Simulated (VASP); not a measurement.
# KNb6S8 (P-3) in VASP: single point with PBE

Aim: the single point of KNb6S8 with PBE.

Everything below comes from runs of VASP 6.6.1. Logs are shortened: lines on timing, memory, paths and dates and some standing lists are left out, and cuts for length are marked.

## (1) The crystal as given

It takes space group P-3 (No. 147, trigonal). The conventional cell has a = 9.734 Å, b = 9.734 Å, c = 3.413 Å, α = 90.00°, β = 90.00°, γ = 120.00°. Around K (site symmetry -3) lie 6 S at 3.23 Å and 2 K at 3.41 Å. Nb (site symmetry 1) is surrounded by 6 S at 2.48 to 2.70 Å and 2 Nb at 2.84 to 2.85 Å. S (site symmetry 3) is surrounded by 6 Nb at 2.63 Å. S (site symmetry 1) is surrounded by 4 Nb at 2.48 to 2.70 Å.

The cell comes from a database or a generator and needn't be the stable form of this composition.

## (2) Single point, PBE

Contents of INCAR:

```
PREC = Accurate
ENCUT = 520
EDIFF = 1E-6
ISMEAR = 0
SIGMA = 0.1
LREAL = Auto
LASPH = True
NELM = 100
ALGO = Fast
ISIF = 2
LWAVE = False
LCHARG = True
GGA = PE
LELF = True
LVHAR = True
NBANDS = 80
```

Contents of KPOINTS:

```
Automatic mesh
0
Gamma
  3 3 6
```

Contents of POSCAR:

```
KNb6S8
1.0
    9.7339630000      0.0000000000      0.0000000000
   -4.8669820000      8.4298590000      0.0000000000
    0.0000000000      0.0000000000      3.4128050000
K Nb S
1 6 8
Direct
    0.0000000000      0.0000000000      0.5000000000
    0.6230120000      0.5135780000      0.2506890000
    0.8905670000      0.3769880000      0.2506890000
    0.4864220000      0.1094330000      0.2506890000
    0.3769880000      0.4864220000      0.7493110000
    0.1094330000      0.6230120000      0.7493110000
    0.5135780000      0.8905670000      0.7493110000
    0.3333330000      0.6666670000      0.2493500000
    0.6666670000      0.3333330000      0.7506500000
    0.9420310000      0.6546560000      0.2481710000
    0.7126250000      0.0579690000      0.2481710000
    0.3453440000      0.2873750000      0.2481710000
    0.0579690000      0.3453440000      0.7518290000
    0.2873750000      0.9420310000      0.7518290000
    0.6546560000      0.7126250000      0.7518290000
```

Potentials or basis: VASP PAW PBE potentials, release 64 (K_sv, Nb_sv, S).

The run is started by

```
cat potpaw_PBE.64/K_sv/POTCAR potpaw_PBE.64/Nb_sv/POTCAR potpaw_PBE.64/S/POTCAR > POTCAR
mpirun -np 1 vasp_std > vasp.out
```

OUTCAR:

```text
PREC = Accurate
   ENCUT = 520
   EDIFF = 1E-6
   ISMEAR = 0
   LREAL = Auto
   LASPH = True
   NELM = 100
   ISIF = 2
   GGA = PE

 ion  position               nearest neighbor table
   1  0.000  0.000  0.500-  12 3.23  15 3.23  13 3.23  10 3.23  14 3.23  11 3.23
   2  0.623  0.514  0.251-  15 2.48  15 2.49  12 2.49   9 2.63   9 2.63  10 2.70   5 2.84   5 2.85

   3  0.891  0.377  0.251-  13 2.48  13 2.49  10 2.49   9 2.63   9 2.63  11 2.70   6 2.84   6 2.85

   4  0.486  0.109  0.251-  14 2.48  14 2.49  11 2.49   9 2.63   9 2.63  12 2.70   7 2.84   7 2.85
[... 7 lines left out ...]
   8  0.333  0.667  0.249-   7 2.63   6 2.63   5 2.63   7 2.63   6 2.63   5 2.63
   9  0.667  0.333  0.751-   4 2.63   3 2.63   2 2.63   4 2.63   3 2.63   2 2.63
  10  0.942  0.655  0.248-   6 2.48   6 2.49   3 2.49   2 2.70   1 3.23
  11  0.713  0.058  0.248-   7 2.48   7 2.49   4 2.49   3 2.70   1 3.23
  12  0.345  0.287  0.248-   5 2.48   5 2.49   2 2.49   4 2.70   1 3.23
  13  0.058  0.345  0.752-   3 2.48   3 2.49   6 2.49   5 2.70   1 3.23
  14  0.287  0.942  0.752-   4 2.48   4 2.49   7 2.49   6 2.70   1 3.23
  15  0.655  0.713  0.752-   2 2.48   2 2.49   5 2.49   7 2.70   1 3.23

  LATTYP: Found a hexagonal cell.
 ALAT       =     9.7339630000
 C/A-ratio  =     0.3506079692

  Lattice vectors:

 A1 = (   9.7339630000,   0.0000000000,   0.0000000000)
 A2 = (  -4.8669820000,   8.4298590000,   0.0000000000)
 A3 = (   0.0000000000,   0.0000000000,   3.4128050000)

Analysis of symmetry for initial positions (statically):
=====================================================================
 Subroutine PRICEL returns:
 Original cell was already a primitive cell.

 Routine SETGRP: Setting up the symmetry group for a
 hexagonal supercell.

 Subroutine GETGRP returns: Found  6 space group operations
 (whereof  6 operations were pure point group operations)
 out of a pool of 24 trial point group operations.

The static configuration has the point symmetry S_6 .

Analysis of symmetry for dynamics (positions and initial velocities):
=====================================================================
 Subroutine PRICEL returns:
 Original cell was already a primitive cell.

 Routine SETGRP: Setting up the symmetry group for a
 hexagonal supercell.

 Subroutine GETGRP returns: Found  6 space group operations
 (whereof  6 operations were pure point group operations)
 out of a pool of 24 trial point group operations.

The dynamic configuration has the point symmetry S_6 .

[... 133 lines left out ...]
   IMIX   =      4    mixing-type and parameters
     AMIX     =   0.40;   BMIX     =  1.00
     AMIX_MAG =   1.60;   BMIX_MAG =  1.00
  volume/ion in A,a.u.               =      18.67       125.99
  Fermi-wavevector in a.u.,A,eV,Ry     =   1.283647  2.425741 22.418993  1.647750
  Thomas-Fermi vector in A             =   2.415887
   LORBIT       =      0    0 simple, 1 ext, 2 COOP (PROOUT), +10 PAW based schemes
   GGA     = PE    functional components
   LHFCALC =     F    Hartree Fock is set to
   AEXX    =    0.0000 exact exchange contribution
   IVDW    =     0    specifies the selected vdW correction
   LEPSILON=     F    determine dielectric tensor
   LRPA    =     F    only Hartree local field effects (RPA)
 non-spin polarized calculation
 RMM-DIIS sequential band-by-band and
 Gauss-broadening in eV      SIGMA  =   0.10
  energy-cutoff  :      520.00
  volume of cell :      280.04
 maximum number of plane-waves:      7585
   NGX = 37   NGY = 37   NGZ = 13

 number of electron     135.0000006 magnetization

 Free energy of the ion-electron system (eV)
  ---------------------------------------------------
  ext. energy  EPLUGINS =         0.00000000
  ---------------------------------------------------
  free energy    TOTEN  =      -112.98597088 eV

  energy without entropy =     -112.98592814  energy(sigma->0) =     -112.98594951

 E-fermi :   8.4587     XC(G=0): -10.7851

 val. band max:        8.2061221464   @ k =   0.3333  -0.0000   0.1667
 cond. band min:       8.7067919317   @ k =   0.0000   0.3333   0.3333
 fundamental gap:      0.5006697853
 Fermi energy:         8.4587367703

 k-point     1 :       0.0000    0.0000    0.0000
  band No.  band energies     occupation
      1     -46.9698      2.00000
      2     -46.9614      2.00000
      3     -46.9609      2.00000
      4     -46.8561      2.00000
      5     -46.8481      2.00000
      6     -46.8476      2.00000
[... 1301 lines left out ...]
     78      10.9955      0.00000
     79      11.0392      0.00000
 [bands above 79 left out]

------------------------ aborting loop because EDIFF is reached ----------------------------------------

  FORCE on cell =-STRESS in cart. coord.  units (eV):
  Direction    XX          YY          ZZ          XY          YZ          ZX
  --------------------------------------------------------------------------------------
  -------------------------------------------------------------------------------------
  Total       -2.1391556     -2.1391554     -3.1067865     -0.0000007      0.0000000      0.0000000
  in kB      -12.2385925    -12.2385918    -17.7746276     -0.0000038      0.0000000      0.0000000
  external PRESSURE =     -14.0839373 kB  Pullay stress =       0.0000000 kB

 VOLUME and BASIS-vectors are now :
 -----------------------------------------------------------------------------
  energy-cutoff  :      520.00
  volume of cell :      280.04
      direct lattice vectors                 reciprocal lattice vectors
     9.733963000  0.000000000  0.000000000     0.102733080  0.059312979  0.000000000
    -4.866982000  8.429859000  0.000000000     0.000000000  0.118625946  0.000000000
     0.000000000  0.000000000  3.412805000     0.000000000  0.000000000  0.293014104

 POSITION                                       TOTAL-FORCE (eV/Angst)
 -----------------------------------------------------------------------------------
      0.00000      0.00000      1.70640        -0.000000      0.000000      0.000000
      3.56480      4.32939      0.85555         0.149534     -0.038330      0.001866
      6.83395      3.17796      0.85555        -0.107962     -0.110335      0.001866
      4.20221      0.92250      0.85555        -0.041572      0.148665      0.001866
      1.30218      4.10047      2.55725        -0.149534      0.038330     -0.001866
     -1.96697      5.25190      2.55725         0.107962      0.110335     -0.001866
      0.66478      7.50735      2.55725         0.041572     -0.148665     -0.001866
     -0.00001      5.61991      0.85098        -0.000000      0.000000      0.005154
      4.86699      2.80995      2.56182        -0.000000     -0.000000     -0.005154
      5.98350      5.51866      0.84696         0.076891     -0.135544     -0.004568
      6.65453      0.48867      0.84696        -0.155830      0.001182     -0.004568
      1.96292      2.42253      0.84696         0.078939      0.134362     -0.004568
     -1.11651      2.91120      2.56585        -0.076891      0.135544      0.004568
     -1.78755      7.94119      2.56585         0.155830     -0.001182      0.004568
      2.90406      6.00733      2.56585        -0.078939     -0.134362      0.004568
 -----------------------------------------------------------------------------------
    total drift:                               -0.000000     -0.000000      0.000000

  FREE ENERGIE OF THE ION-ELECTRON SYSTEM (eV)
  ---------------------------------------------------
  free  energy   TOTEN  =      -112.9859708832 eV

  energy  without entropy=     -112.9859281427  energy(sigma->0) =     -112.98594951
```

OSZICAR:

```text
N       E                     dE             d eps       ncg     rms          rms(c)
DAV:   1     0.152042510496E+04    0.15204E+04   -0.69707E+04  2568   0.165E+03
DAV:   2     0.454189816821E+02   -0.14750E+04   -0.14399E+04  3160   0.617E+02
DAV:   3    -0.107604619488E+03   -0.15302E+03   -0.15058E+03  4072   0.152E+02
[... 30 lines left out ...]
RMM:  34    -0.112985966716E+03   -0.37607E-05   -0.32921E-05  3454   0.167E-02    0.174E-02
RMM:  35    -0.112985968863E+03   -0.21469E-05   -0.20149E-05  2680   0.122E-02    0.170E-02
RMM:  36    -0.112985970043E+03   -0.11805E-05   -0.14093E-05  2427   0.104E-02    0.164E-02
RMM:  37    -0.112985970467E+03   -0.42406E-06   -0.11257E-05  2363   0.100E-02    0.152E-02
RMM:  38    -0.112985970883E+03   -0.41583E-06   -0.80888E-06  2298   0.914E-03
   1 F= -.11298597E+03 E0= -.11298595E+03  d E =-.427405E-04
```

stdout:

```text
POSCAR found type information on POSCAR K NbS
 POSCAR found :  3 types and      15 ions
 scaLAPACK will be used
 LDA part: xc-table for (Slater+PW92), standard interpolation
 POSCAR, INCAR and KPOINTS ok, starting setup
 FFT: planning ... GRIDC
 FFT: planning ... GRID_SOFT
 FFT: planning ... GRID
 WAVECAR not read
 entering main loop
WARNING in EDDRMM: call to ZHEGV failed, returncode =   8  4     49
WARNING in EDDRMM: call to ZHEGV failed, returncode =   6  3     53
WARNING in EDDRMM: call to ZHEGV failed, returncode =   6  3     33
WARNING in EDDRMM: call to ZHEGV failed, returncode =   8  4     46
WARNING in EDDRMM: call to ZHEGV failed, returncode =   6  3     32
WARNING in EDDRMM: call to ZHEGV failed, returncode =   6  3     69
```

Wall time 27 min (1 thread of Intel Xeon Platinum 8488C (Sapphire Rapids), shared host); peak memory 0.5 GiB.

Results:

```
Free energy            : -112.9860 eV
Pressure               : -1.4 GPa
Largest force          : 0.156 eV/Å
Band gap on the k mesh : none (metal or under the smearing width)
```

Forces in eV/Å, atoms in the order of the input:
```
K    0.000  0.000  0.000
Nb   0.150 -0.038  0.002
Nb  -0.108 -0.110  0.002
Nb  -0.042  0.149  0.002
Nb  -0.150  0.038 -0.002
Nb   0.108  0.110 -0.002
Nb   0.042 -0.149 -0.002
S    0.000  0.000  0.005
S    0.000  0.000 -0.005
S    0.077 -0.136 -0.005
S   -0.156  0.001 -0.005
S    0.079  0.134 -0.005
S   -0.077  0.136  0.005
S    0.156 -0.001  0.005
S   -0.079 -0.134  0.005
```
